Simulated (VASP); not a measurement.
Set up this calculation in VASP 6.6.1, as the native input.

- Task: single point
- Functional: PBEsol
- Dispersion: D3(BJ)
- Potentials or basis: VASP PAW PBE potentials, release 64 (Tl_d, P, Pt)
- Cutoff: 520 eV
- k mesh: 6 × 6 × 4
- Occupations: fermi-dirac, width 0.05 eV
- Spin: no spin polarisation
- Dipole correction: no
- Further INCAR settings: ALGO = Normal; EDIFF = 1e-07; NBANDS = 43

The structure of TlPPt5 lies in POSCAR:

```
TlPPt5
1.0
    3.9178240302      0.0000000000      0.0000000000
    0.0000000000      3.9178240302      0.0000000000
    0.0000000000      0.0000000000      7.0188092471
Tl P Pt
1 1 5
Direct
    0.5000000000      0.5000000000      0.0000000000
    0.0000000000      0.0000000000      0.5000000000
    0.0000000000      0.5000000000      0.3018235119
    0.0000000000      0.5000000000      0.6981764881
    0.5000000000      0.0000000000      0.3018235119
    0.5000000000      0.0000000000      0.6981764881
    0.0000000000      0.0000000000      0.0000000000
```

These files were run (other wordings do the same):

INCAR

```
SYSTEM = TlPPt5
PREC = Accurate
ENCUT = 520
EDIFF = 1E-7
ISMEAR = -1
SIGMA = 0.05
LREAL = .False.
LASPH = .True.
NELM = 60
ALGO = Normal
ISIF = 2
LWAVE = .False.
LCHARG = .True.
GGA = PS
IVDW = 12
LELF = .True.
LVHAR = .True.
NBANDS = 43
```

KPOINTS

```
Automatic mesh
0
Gamma
  6 6 4
  0 0 0
```

Potentials or basis: VASP PAW PBE potentials, release 64 (Tl_d, P, Pt).

Run with:

```console
$ cat potpaw_PBE.64/Tl_d/POTCAR potpaw_PBE.64/P/POTCAR potpaw_PBE.64/Pt/POTCAR > POTCAR
$ mpirun -np 1 vasp_std > vasp.out
```

Results of the run:

```json
{
 "Pressure": "0.0 GPa",
 "Largest force": "0.014 eV/Å",
 "Band gap on the k mesh": "zero (bands 34 and 35 overlap by 1.30 eV)",
 "Dispersion energy per atom": "-0.674 eV"
}
```

Caveat: the PAW data sets were made with another functional, which shifts forces and pressure a little; spin-orbit coupling is left out, which moves the levels of the heavy elements.

It took 3.3 min on 1 thread of Oxide Virtual Turin-like Processor (shared host), peak memory 0.26 GiB.
